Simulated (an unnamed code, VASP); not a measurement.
# DyB2C2: VASP beside the unnamed code

One calculation is typed for both programs; each brings its own data sets and cutoff. How far apart do they land?

Method: plane waves, with VASP 6.6.1 beside it; single point at PBE, DFT+U, in the unnamed code.

In doubt: a part-filled 4f shell, where there is one, can sit in one of many states, so energies may not be the lowest and differences between runs may mislead; derivatives with an open 4f shell can jump between states, which bears on forces and vibrations.

## 1. Set-up

Symmetry: P4/mbm, No. 127, tetragonal system. Conventional cell: a = 5.342 Å, b = 5.342 Å, c = 3.542 Å, α = 90.00°, β = 90.00°, γ = 90.00°. Nearest to Dy lie 8 C at 2.67 Å and 8 B at 2.73 Å. Nearest to B lie 3 C at 1.52 to 1.60 Å and 1 B at 2.05 Å and 4 Dy at 2.73 Å. Nearest to C lie 3 B at 1.52 to 1.60 Å and 1 C at 2.46 Å and 4 Dy at 2.67 Å. Farther neighbours are not listed.

## 2. VASP: single point, PBE, DFT+U

With cell and atoms fixed, the geometry can't cause a difference; cores, projectors, grids and the points listed under the comparison can.

Lines of VASP's logs that name or quote its potential files are left out.

Contents of INCAR:

```
SYSTEM = DyB2C2
PREC = Normal
ENCUT = 480
EDIFF = 1E-06
NELM = 150
ISMEAR = -1
SIGMA = 0.15
LREAL = .FALSE.
ALGO = Normal
GGA = PE
NBANDS = 46
ISPIN = 2
MAGMOM = 5 5 0 0 0 0 0 0 0 0
LDAU = .TRUE.
LDAUTYPE = 2
LDAUL = 3 -1 -1
LDAUU = 6 0 0
LDAUJ = 0 0 0
LDAUPRINT = 1
LASPH = .TRUE.
LMAXMIX = 6
AMIX = 0.2
BMIX = 1E-04
AMIX_MAG = 0.8
BMIX_MAG = 1E-04
LORBIT = 11
LWAVE = .FALSE.
LCHARG = .TRUE.
KPAR = 4
```

Contents of POSCAR:

```
DyB2C2
1.0
    5.3420000000      0.0000000000      0.0000000000
    0.0000000000      5.3420000000      0.0000000000
    0.0000000000      0.0000000000      3.5420000000
Dy B C
2 4 4
Direct
    0.0000000000      0.0000000000      0.0000000000
    0.5000000000      0.5000000000      0.0000000000
    0.3640000000      0.8640000000      0.5000000000
    0.1360000000      0.3640000000      0.5000000000
    0.6360000000      0.1360000000      0.5000000000
    0.8640000000      0.6360000000      0.5000000000
    0.1630000000      0.6630000000      0.5000000000
    0.3370000000      0.1630000000      0.5000000000
    0.8370000000      0.3370000000      0.5000000000
    0.6630000000      0.8370000000      0.5000000000
```

Contents of KPOINTS:

```
Automatic mesh
0
Gamma
6 6 10
0 0 0
```

PAW data sets: Dy, B and C (PBE family, release 64).

The run is started by

```console
> mpirun -np 4 vasp_std
```

Numbers of over 12 decimals in the logs are rounded to 6 here.

The program printed:

```text
[banner, memory and clock lines left out]
running    4 mpi-ranks, on    1 nodes
 distrk:  each k-point on    1 cores,    4 groups
 distr:  one band on    1 cores,    1 groups

 POSCAR found type information on POSCAR DyB C
 POSCAR found :  3 types and      10 ions
 LDA part: xc-table for (Slater+PW92), standard interpolation
 POSCAR, INCAR and KPOINTS ok, starting setup
 FFT: planning ... GRIDC
 FFT: planning ... GRID_SOFT
 FFT: planning ... GRID
 WAVECAR not read
 entering main loop
       N       E                     dE             d eps       ncg     rms          rms(c)
DAV:   1     0.521859844973E+03    0.52186E+03   -0.23693E+04 17424   0.706E+03
DAV:   2     0.494780016583E+02   -0.47238E+03   -0.42137E+03 17772   0.829E+02
DAV:   3    -0.677483118028E+02   -0.11723E+03   -0.10824E+03 17286   0.250E+02
DAV:   4    -0.821041624103E+02   -0.14356E+02   -0.13847E+02 19818   0.757E+01
DAV:   5    -0.844848012352E+02   -0.23806E+01   -0.23577E+01 21576   0.292E+01    0.573E+01
DAV:   6    -0.946283018942E+02   -0.10144E+02   -0.19041E+02 16178   0.326E+02    0.376E+02
DAV:   7    -0.877126807588E+02    0.69156E+01   -0.17950E+01 19392   0.485E+01    0.288E+02
DAV:   8    -0.863508697614E+02    0.13618E+01   -0.19410E+00 20690   0.118E+01    0.268E+02
DAV:   9    -0.887754263399E+02   -0.24246E+01   -0.75984E-01 21696   0.242E+01    0.277E+02
DAV:  10    -0.870677809557E+02    0.17076E+01   -0.26506E+01 17296   0.101E+02    0.219E+02
DAV:  11    -0.771832393150E+02    0.98845E+01   -0.10249E+01 19452   0.172E+02    0.335E+02
DAV:  12    -0.924070521379E+02   -0.15224E+02   -0.54858E+00 19846   0.316E+01    0.370E+02
DAV:  13    -0.939189467984E+02   -0.15119E+01   -0.92052E-01 21120   0.219E+01    0.360E+02
DAV:  14    -0.881922109567E+02    0.57267E+01   -0.28725E+00 18520   0.717E+01    0.310E+02
[...]
DAV:  60    -0.822176965239E+02   -0.49550E-04   -0.54091E-05 20808   0.305E-01    0.165E+00
DAV:  61    -0.822176431529E+02    0.53371E-04   -0.18040E-04 18766   0.813E-01    0.112E+00
DAV:  62    -0.822176140101E+02    0.29143E-04   -0.15383E-04 20792   0.488E-01    0.927E-01
DAV:  63    -0.822176325921E+02   -0.18582E-04   -0.89211E-05 20636   0.188E-01    0.771E-01
DAV:  64    -0.822176406006E+02   -0.80085E-05   -0.11437E-05 17586   0.186E-01    0.375E-01
DAV:  65    -0.822176475403E+02   -0.69397E-05   -0.78446E-06 14166   0.158E-01    0.395E-01
DAV:  66    -0.822176493334E+02   -0.17931E-05   -0.11460E-05 15954   0.158E-01    0.349E-01
DAV:  67    -0.822176502667E+02   -0.93334E-06   -0.27054E-06  9484   0.701E-02
   1 F= -.82217650E+02 E0= -.82145759E+02  d E =-.143782E+00  mag=    10.0845
```

Hardware: 4 MPI ranks of Intel Xeon 6975P-C (Granite Rapids), shared host.

From OUTCAR (step 2):

```text
ion  position               nearest neighbor table
   1  0.000  0.000  0.000-   7 2.67   8 2.67   9 2.67  10 2.67   7 2.67   8 2.67   9 2.67  10 2.67
                             3 2.73   4 2.73   5 2.73   6 2.73   3 2.73   4 2.73   5 2.73   6 2.73
   2  0.500  0.500  0.000-   7 2.67   8 2.67   9 2.67  10 2.67   7 2.67   8 2.67   9 2.67  10 2.67
                             3 2.73   4 2.73   5 2.73   6 2.73   3 2.73   4 2.73   5 2.73   6 2.73
   3  0.364  0.864  0.500-   7 1.52   8 1.60  10 1.60   5 2.05   1 2.73   2 2.73   1 2.73   2 2.73

  LATTYP: Found a simple tetragonal cell.
 ALAT       =     5.3420000000
 C/A-ratio  =     0.6630475477

 Subroutine GETGRP returns: Found 16 space group operations
 (whereof  8 operations were pure point group operations)

The static configuration has the point symmetry C_4h.
 The point group associated with its full space group is D_4h.

 Found     60 irreducible k-points:

   k-points           NKPTS =     60   k-points in BZ     NKDIM =     60   number of bands    NBANDS=     46

   dimension x,y,z NGX =    30 NGY =   30 NGZ =   20
   dimension x,y,z NGXF=    60 NGYF=   60 NGZF=   40

   ENCUT  =  480.0 eV  35.28 Ry    5.94 a.u.   9.54  9.54  6.33*2*pi/ulx,y,z

   NELECT =      68.0000    total number of electrons

 k-points in reciprocal lattice and weights: Automatic mesh
   0.00000000  0.00000000  0.00000000       0.003
   0.16666667  0.00000000  0.00000000       0.011
   0.33333333  0.00000000  0.00000000       0.011
   0.50000000  0.00000000  0.00000000       0.006
   0.16666667  0.16666667  0.00000000       0.011
   0.33333333  0.16666667  0.00000000       0.022
   0.50000000  0.16666667  0.00000000       0.011
   0.33333333  0.33333333  0.00000000       0.011
   0.50000000  0.33333333  0.00000000       0.011
[...]
0.50000000  0.33333333  0.50000000       0.011
   0.50000000  0.50000000  0.50000000       0.003

atom =   1  type =  1  l = 3

 onsite density matrix

spin component  1

  0.9989 -0.0000 -0.0002 -0.0000  0.0002  0.0000 -0.0000
 -0.0000  1.0049  0.0000  0.0000 -0.0000  0.0032 -0.0000
 -0.0002  0.0000  0.9993 -0.0000  0.0000  0.0000  0.0002
 -0.0000  0.0000 -0.0000  0.9962 -0.0000 -0.0000  0.0000
  0.0002 -0.0000  0.0000 -0.0000  0.9993  0.0000  0.0002
  0.0000  0.0032  0.0000 -0.0000  0.0000  1.0021 -0.0000
 -0.0000 -0.0000  0.0002  0.0000  0.0002 -0.0000  0.9989

spin component  2

  0.0203  0.0000 -0.0010  0.0000 -0.0003 -0.0000  0.0000
  0.0000  0.3866  0.0000  0.0000 -0.0000 -0.4678 -0.0000
 -0.0010  0.0000  0.0053 -0.0000  0.0000  0.0000 -0.0003
[...]
o =  0.9995  v = -0.4463 -0.0000  0.6441  0.0000  0.6189 -0.0000 -0.0538  0.0000  0.0000  0.0000  0.0000  0.0000  0.0000  0.0000      0.0000  0.0000  0.0000  0.0000  0.0000  0.0000  0.0000  0.0000  0.0000  0.0000  0.0000  0.0000  0.0000  0.0000
  o =  1.0000  v =  0.0000 -0.5484 -0.0000  0.0000 -0.0000 -0.8362 -0.0000  0.0000  0.0000  0.0000  0.0000  0.0000  0.0000  0.0000      0.0000  0.0000  0.0000  0.0000  0.0000  0.0000  0.0000  0.0000  0.0000  0.0000  0.0000  0.0000  0.0000  0.0000
  o =  1.0070  v =  0.0000 -0.8362  0.0000 -0.0000 -0.0000  0.5484  0.0000  0.0000  0.0000  0.0000  0.0000  0.0000  0.0000  0.0000      0.0000  0.0000  0.0000  0.0000  0.0000  0.0000  0.0000  0.0000  0.0000  0.0000  0.0000  0.0000  0.0000  0.0000

 average (electrostatic) potential at core
       1 -37.7361       2 -37.7361       3 -26.7216       4 -26.7216       5 -26.7216
       6 -26.7216       7 -48.4622       8 -48.4622       9 -48.4622      10 -48.4622

 E-fermi :   6.2693

 spin component 1
 k-point     1 :       0.0000    0.0000    0.0000
  band No.  band energies     occupation
    ...
     35       3.5144      1.00000
     36       4.2052      1.00000
     37       4.2052      1.00000
     38       4.4196      1.00000
     39       5.1971      0.99921
     40       7.0180      0.00675
     41       7.8795      0.00002
     42       7.8795      0.00002
     43       7.9159      0.00002
     44       8.5729      0.00000
    ...

 k-point     2 :       0.1667    0.0000    0.0000
  band No.  band energies     occupation
    ...
     35       3.1340      1.00000
     36       3.8588      1.00000
     37       3.8892      1.00000
     38       4.8777      0.99991
     39       5.3220      0.99819
     40       6.8297      0.02330
     41       7.3693      0.00065
     42       8.1131      0.00000
     43       8.5591      0.00000
     44       8.8591      0.00000
    ...

 k-point     3 :       0.3333    0.0000    0.0000
  band No.  band energies     occupation
    ...
     35       3.1849      1.00000
     36       3.2235      1.00000
     37       3.4788      1.00000
     38       4.8048      0.99994
     39       5.7738      0.96454
     40       7.0975      0.00399
     41       7.5828      0.00016
     42       8.2137      0.00000
     43       8.6120      0.00000
     44       8.7104      0.00000
    ...

 k-point     4 :       0.5000    0.0000    0.0000
  band No.  band energies     occupation
    ...
     34       1.6882      1.00000
     35       2.7897      1.00000
     36       2.7897      1.00000
     37       4.0916      1.00000
     38       4.0916      1.00000
     39       6.5776      0.11352
     40       6.5776      0.11352
     41       8.2856      0.00000
     42       8.2856      0.00000
     43       8.4993      0.00000
    ...

 k-point     5 :       0.1667    0.1667    0.0000
  band No.  band energies     occupation
    ...
     35       3.1451      1.00000
     36       3.2796      1.00000
     37       3.9728      1.00000
     38       5.0678      0.99967
     39       5.3849      0.99726
     40       6.8070      0.02701
     41       7.6025      0.00014
     42       8.0314      0.00001
     43       8.1178      0.00000
     44       8.6029      0.00000
    ...

 k-point     6 :       0.3333    0.1667    0.0000
  band No.  band energies     occupation
    ...
     35       2.6496      1.00000
     36       3.4515      1.00000
     37       3.6760      1.00000
     38       4.8519      0.99992
     39       5.7061      0.97713
     40       7.1597      0.00264
     41       7.4202      0.00047
     42       8.1916      0.00000
     43       8.5867      0.00000
     44       8.7886      0.00000
    ...

  Total        1.1936128      1.1936128      1.2982242      0.0000000     -0.0000000      0.0000000
  in kB       18.9198511     18.9198511     20.5780379      0.0000000     -0.0000000      0.0000000
  external PRESSURE =      19.4725800 kB  Pullay stress =       0.0000000 kB

  energy-cutoff  :      480.00
  volume of cell :      101.08
      direct lattice vectors                 reciprocal lattice vectors
     5.342000000  0.000000000  0.000000000     0.187195807  0.000000000  0.000000000
     0.000000000  5.342000000  0.000000000     0.000000000  0.187195807  0.000000000
     0.000000000  0.000000000  3.542000000     0.000000000  0.000000000  0.282326369

 POSITION                                       TOTAL-FORCE (eV/Angst)
 -----------------------------------------------------------------------------------
      0.00000      0.00000      0.00000        -0.000000     -0.000000      0.000000
      2.67100      2.67100      0.00000        -0.000000     -0.000000      0.000000
      1.94449      4.61549      1.77100         0.054613      0.054613      0.000000
      0.72651      1.94449      1.77100        -0.054613      0.054613      0.000000
      3.39751      0.72651      1.77100        -0.054613     -0.054613     -0.000000
      4.61549      3.39751      1.77100         0.054613     -0.054613     -0.000000
      0.87075      3.54175      1.77100        -0.206021     -0.206021      0.000000
      1.80025      0.87075      1.77100         0.206021     -0.206021      0.000000
      4.47125      1.80025      1.77100         0.206021      0.206021     -0.000000
      3.54175      4.47125      1.77100        -0.206021      0.206021     -0.000000
 -----------------------------------------------------------------------------------
    total drift:                                0.000000      0.000000     -0.000000

  FREE ENERGIE OF THE ION-ELECTRON SYSTEM (eV)
  ---------------------------------------------------
  free  energy   TOTEN  =       -82.2176502667 eV

  energy  without entropy=      -82.0738683778  energy(sigma->0) =      -82.14575932

 total charge
# of ion       s       p       d       f       tot
--------------------------------------------------
    1        2.076   5.867   0.697   9.053  17.694
    2        2.076   5.867   0.697   9.053  17.694
    3        0.702   1.371   0.000   0.000   2.073
    4        0.702   1.371   0.000   0.000   2.073
    5        0.702   1.371   0.000   0.000   2.073
    6        0.702   1.371   0.000   0.000   2.073
    7        0.847   1.704   0.000   0.000   2.551
    8        0.847   1.704   0.000   0.000   2.551
    9        0.847   1.704   0.000   0.000   2.551
   10        0.847   1.704   0.000   0.000   2.551
--------------------------------------------------
tot         10.349  24.035   1.395  18.105  53.884

 magnetization (x)
# of ion       s       p       d       f       tot
--------------------------------------------------
    1        0.003  -0.059   0.058   4.933   4.935
    2        0.003  -0.059   0.058   4.933   4.935
    3       -0.001  -0.000   0.000   0.000  -0.001
    4       -0.001  -0.000   0.000   0.000  -0.001
    5       -0.001  -0.000   0.000   0.000  -0.001
    6       -0.001  -0.000   0.000   0.000  -0.001
    7       -0.001  -0.008   0.000   0.000  -0.009
    8       -0.001  -0.008   0.000   0.000  -0.009
    9       -0.001  -0.008   0.000   0.000  -0.009
   10       -0.001  -0.008   0.000   0.000  -0.009
--------------------------------------------------
tot         -0.002  -0.150   0.117   9.865   9.830

[... 6 further parts left out ...]
```

DFT+U on an f shell has many metastable occupations, and no search among them was made.

(Continued in part 2 of 2.)

[Lines on the potential files, build, host, timing and source positions are cut from VASP's logs without a mark.]

[Logs are printed without paths, hosts, clocks, repeated set-up lines and the standing remarks that a program may print on its own settings, such as how far it seeks lower states.]

[Hosts, paths, dates, database ids (printed as entryN), source tags and the programs' standing remarks are cut or masked in the printed files.]
